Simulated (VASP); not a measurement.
# A VASP study of BiPO4 (r2SCAN): structure first, properties next, part 5 of 5

What structure does BiPO4 take at this level, and what are its properties? The start is a computed cell from the Materials Project.

VASP 6.6.1; r2SCAN; plane waves and PAW (Bi_d, P, O).

Still holding for the runs below: Spin-orbit coupling is off here; with elements this heavy it splits and shifts levels by tenths of an eV or more.

So far, gap on the k-mesh (eV): step 2 (relaxing cell and atoms (r2SCAN)) 4.58; step 5 (density of states (r2SCAN)) 4.47; step 6 (field gradients at the nuclei (r2SCAN)) 4.58.

### Step 7. Independent-particle dielectric function (r2SCAN)

LOPTICS sums transitions from filled to empty bands. The mesh is finer than in the run before. NBANDS is raised for it.

Contents of INCAR:

```
SYSTEM = BiPO4
PREC = Accurate
ENCUT = 520
EDIFF = 1E-06
NELM = 100
ISMEAR = 0
SIGMA = 0.05
LREAL = .FALSE.
ALGO = Normal
METAGGA = R2SCAN
LASPH = .TRUE.
NBANDS = 140
LORBIT = 11
LWAVE = .FALSE.
LCHARG = .FALSE.
KPAR = 8
LOPTICS = .TRUE.
NEDOS = 1500
CSHIFT = 0.1
```

Contents of POSCAR:

```
BiPO4
1.0
    4.7344267995      0.0000000000      0.0079846223
    0.0000000000      7.1869215062      0.0000000000
   -0.4378036608      0.0000000000      4.7140852845
Bi P O
2 2 8
Direct
    0.8667411071      0.2500000000      0.8647137891
    0.1332588929      0.7500000000      0.1352862109
    0.3446782425      0.2500000000      0.3410283785
    0.6553217575      0.7500000000      0.6589716215
    0.1916799122      0.4175712497      0.1885863219
    0.6875040326      0.7500000000      0.3402228069
    0.8083200878      0.9175712497      0.8114136781
    0.8083200878      0.5824287503      0.8114136781
    0.1916799122      0.0824287503      0.1885863219
    0.3124959674      0.2500000000      0.6597771931
    0.6632187432      0.2500000000      0.3068349532
    0.3367812568      0.7500000000      0.6931650468
```

Contents of KPOINTS:

```
Automatic mesh
0
Gamma
7 5 7
0 0 0
```

The projector-augmented-wave data sets are Bi_d, P and O (PBE family, release 64).

Command:

```console
> mpirun -np 8 vasp_std
```

What it wrote:

```text
[... set-up lines as in an earlier step ...]
 entering main loop
       N       E                     dE             d eps       ncg     rms          rms(c)
DAV:   1     0.814420878716E+03    0.81442E+03   -0.33276E+04 21032   0.715E+02
DAV:   2    -0.113361185488E+03   -0.92778E+03   -0.82537E+03 22136   0.241E+02
DAV:   3    -0.242513752917E+03   -0.12915E+03   -0.12409E+03 23904   0.915E+01
DAV:   4    -0.246737422935E+03   -0.42237E+01   -0.42095E+01 24576   0.161E+01
DAV:   5    -0.246842418421E+03   -0.10500E+00   -0.10494E+00 31216   0.242E+00    0.344E+01
DAV:   6    -0.207326218078E+03    0.39516E+02   -0.49518E+00 30468   0.174E+01    0.172E+01
DAV:   7    -0.207957994128E+03   -0.63178E+00   -0.47388E+00 27416   0.632E+00    0.548E+00
DAV:   8    -0.208041766482E+03   -0.83772E-01   -0.50099E-01 27136   0.283E+00    0.263E+00
DAV:   9    -0.208061722956E+03   -0.19956E-01   -0.73776E-02 25784   0.126E+00    0.746E-01
DAV:  10    -0.208062701962E+03   -0.97901E-03   -0.19079E-02 24488   0.386E-01    0.432E-01
DAV:  11    -0.208063190904E+03   -0.48894E-03   -0.17875E-03 27352   0.153E-01    0.175E-01
DAV:  12    -0.208063325243E+03   -0.13434E-03   -0.33902E-04 27376   0.742E-02    0.128E-01
DAV:  13    -0.208063358631E+03   -0.33389E-04   -0.15506E-04 25104   0.619E-02    0.188E-02
DAV:  14    -0.208063362296E+03   -0.36654E-05   -0.31218E-05 24064   0.132E-02    0.991E-03
DAV:  15    -0.208063362016E+03    0.27999E-06   -0.48122E-07 22928   0.198E-03
   1 F= -.20806336E+03 E0= -.20806336E+03  d E =-.140589E-10
 optical routines
 imaginary and real dielectric function
 direction            1
 direction            2
 direction            3
```

Elapsed: 6 min, on 8 MPI ranks of Intel Xeon 6975P-C (Granite Rapids), shared host; peak memory 16 GiB; 42 min of CPU time.

OUTCAR, selected parts (step 7):

```text
   k-points           NKPTS =     75   k-points in BZ     NKDIM =     75   number of bands    NBANDS=    140

   NELECT =      88.0000    total number of electrons

 E-fermi :   3.6549

 k-point     1 :       0.0000    0.0000    0.0000
  band No.  band energies     occupation
    ...
     40       1.9925      2.00000
     41       2.0861      2.00000
     42       2.3013      2.00000
     43       2.3755      2.00000
     44       2.5293      2.00000
     45       8.8813      0.00000
     46       9.7433      0.00000
     47       9.9363      0.00000
     48      10.0056      0.00000
     49      10.3539      0.00000
    ...

  Total        0.0642441     -0.0327013      0.0524540      0.0000000      0.0000000      0.0040069
  in kB        0.6416053     -0.3265877      0.5238574      0.0000000      0.0000000      0.0400169
  external PRESSURE =       0.2796250 kB  Pullay stress =       0.0000000 kB

 POSITION                                       TOTAL-FORCE (eV/Angst)
 -----------------------------------------------------------------------------------
      3.72495      1.79673      4.08326        -0.005943      0.000000     -0.005909
      0.57168      5.39019      0.63881         0.005943      0.000000      0.005909
      1.48255      1.79673      1.61039        -0.001427      0.000000      0.000869
      2.81407      5.39019      3.11168         0.001427     -0.000000     -0.000869
      0.82493      3.00105      0.89054        -0.004068     -0.002181     -0.000677
      3.10599      5.39019      1.60933        -0.002027      0.000000     -0.001584
      3.47169      6.59451      3.83153         0.004068     -0.002181      0.000677
      3.47169      4.18587      3.83153         0.004068      0.002181      0.000677
      0.82493      0.59241      0.89054        -0.004068      0.002181     -0.000677
      1.19064      1.79673      3.11274         0.002027      0.000000      0.001584
      3.00563      1.79673      1.45174         0.000031      0.000000     -0.006134
      1.29100      5.39019      3.27033        -0.000031      0.000000      0.006134
 -----------------------------------------------------------------------------------
    total drift:                               -0.000000     -0.000000     -0.000000

  FREE ENERGIE OF THE ION-ELECTRON SYSTEM (eV)
  ---------------------------------------------------
  free  energy   TOTEN  =      -208.0633620165 eV

  energy  without entropy=     -208.0633620165  energy(sigma->0) =     -208.06336202

 plasma frequency squared (from intraband transitions) (eV^2)
  --------------------------------------------------------------------------------------
       0.000       0.000      -0.000
       0.000       0.000       0.000
      -0.000       0.000       0.000

[... 8 parts as in an earlier step ...]

[... 8 further parts left out ...]
```

These are independent-particle spectra without excitons or local fields, and fine structure depends on the mesh and on CSHIFT.

Numbers from this step:

```yaml
scf_cycles: 15
bands: 140
irreducible_k_points: 75
free_energy_toten: -208.0634 eV
fermi_energy: 3.655 eV
pressure: 0.02796 GPa
valence_top_at_k: -0.4286, 0.4, 0.1429
conduction_bottom_at_k: 0.4286, 0, 0
least_direct_gap_at_k: 0.4286, 0.2, 0
gap_on_the_k_mesh: 4.467 eV
least_direct_gap_on_the_k_mesh: 4.791 eV
```

The imaginary dielectric function has structure finer than the step of the table below, so its rows give means over 1 eV, whole bins alone (the curve runs from 0 to 25.0 eV). Peaks (eV: height): xx 5.1: 5.74, 5.8: 4.08, 6.9: 6.02, 12.0: 2.92; yy 6.0: 5.27, 7.1: 5.16, 11.2: 3.39, 13.1: 3.29; zz 5.1: 5.11, 5.8: 3.81, 6.9: 6.37, 11.9: 2.85.

Imaginary dielectric function against photon energy; means over each step:

```csv
photon energy (eV),xx,yy,zz
1,0.0107,0.00842,0.0105
2,0.0256,0.0194,0.0249
3,0.0552,0.0389,0.0533
4,0.183,0.0956,0.174
5,3.10,0.917,2.83
6,3.55,4.61,3.36
7,5.21,4.69,5.44
8,4.13,3.56,4.39
9,2.70,1.59,2.94
10,1.32,1.56,1.37
11,2.30,3.15,2.27
12,2.80,2.69,2.73
13,2.48,2.92,2.44
14,2.21,2.23,2.18
15,2.31,2.29,2.33
16,2.33,2.27,2.38
17,1.88,1.83,1.91
18,1.64,1.58,1.65
19,1.37,1.23,1.35
20,1.10,1.03,1.09
21,0.940,0.931,0.910
22,0.817,0.779,0.796
23,0.655,0.661,0.632
24,0.558,0.608,0.547
```

The real dielectric function by photon energy:

```csv
photon energy (eV),xx,yy,zz
0.0,4.06,3.78,4.06
0.5,4.07,3.79,4.07
1.0,4.11,3.82,4.11
1.5,4.18,3.88,4.17
2.0,4.28,3.96,4.27
2.5,4.43,4.07,4.42
3.0,4.65,4.23,4.63
3.5,4.98,4.46,4.95
4.0,5.53,4.80,5.48
4.5,6.75,5.40,6.63
5.0,7.68,6.32,7.41
5.5,4.93,8.18,5.13
6.0,4.28,5.05,4.60
6.5,5.03,3.92,5.53
7.0,3.49,3.18,3.68
7.5,1.62,1.56,1.75
8.0,1.23,0.935,1.34
8.5,0.846,0.583,0.816
9.0,-0.0893,0.986,-0.265
9.5,0.569,2.24,0.379
10.0,1.83,2.74,1.69
10.5,2.36,3.44,2.19
11.0,2.25,2.36,2.15
11.5,1.99,1.51,1.89
12.0,1.56,1.38,1.47
12.5,1.13,1.60,1.13
13.0,0.924,1.43,0.949
13.5,0.936,0.483,0.924
14.0,0.900,0.787,0.925
14.5,1.00,0.907,1.05
15.0,0.901,0.831,0.952
15.5,0.723,0.644,0.758
16.0,0.499,0.431,0.467
16.5,0.165,0.0933,0.134
17.0,0.0501,0.181,0.0362
17.5,0.167,0.104,0.136
18.0,0.203,0.0755,0.132
18.5,-0.0391,-0.0109,-0.0773
19.0,2.9e-4,-0.0248,-0.0228
19.5,0.0388,0.147,0.0139
20.0,0.0622,0.169,0.0283
20.5,0.115,0.223,0.0909
21.0,0.138,0.189,0.124
21.5,0.149,0.208,0.150
22.0,0.154,0.232,0.149
22.5,0.148,0.295,0.144
23.0,0.251,0.313,0.251
23.5,0.268,0.396,0.282
24.0,0.344,0.403,0.351
24.5,0.388,0.416,0.391
```

This mesh misses the point of the least direct gap (4.63 eV in the band run), so the true onset lies lower. The mean of ε2 over directions passes 5 % of its top at 4.47 eV, against a least direct gap of 4.79 eV on this mesh; what lies under the gap is the tail of the broadening by CSHIFT. The indirect gap (4.34 eV in the band run) doesn't show, since phonons are left out.

### Step 8. Results

- relaxed volume: 13.37 Å³/atom
- relaxed conventional cell a, b, c: 4.734, 7.187, 4.734 Å; angles 90.0, 95.2, 90.0°
- space group after relaxing, within 0.02 Å: P2_1/m (No. 11)
- band gap: 4.34 eV, indirect (least direct gap of that run 4.63 eV)
- gap among the points of the DOS mesh alone, an upper bound: 4.47 eV
- largest field gradient Vzz: 83.39 V/Å² on O5
- strongest peak of ε2, mean over directions: 6.91 eV
- ε1 at zero frequency, no local fields, mean: 3.96

**Reading.** With r2SCAN, BiPO4 relaxes to 13.37 Å³/atom in space group P2_1/m (held by the symmetry of the run) and has an indirect gap of 4.34 eV. Bands along the symmetry lines (r2SCAN): The path shows an indirect gap of 4.34 eV (valence top between S and R, conduction bottom at S). The least direct gap is 4.63 eV. Spin-orbit coupling is left out, and with elements this heavy it would split and shift bands near the edges, and it can change the kind of a small gap. No search among competing phases was made, and a listed structure need not be the one stable at ambient conditions. All values are for a static lattice at zero temperature.

[Lines on the potential files, build, host, timing and source positions are cut from VASP's logs without a mark.]

[Logs are printed without paths, hosts, clocks, repeated set-up lines and the standing remarks that a program may print on its own settings, such as how far it seeks lower states.]

[Hosts, paths, dates, database ids (printed as entryN), source tags and the programs' standing remarks are cut or masked in the printed files.]

[A measured line is paired with the nearest computed mode of its activity, which favours agreement.]

[In band tables of VASP the shares of atoms and orbitals are scaled to a sum of 1 inside the atoms' spheres.]
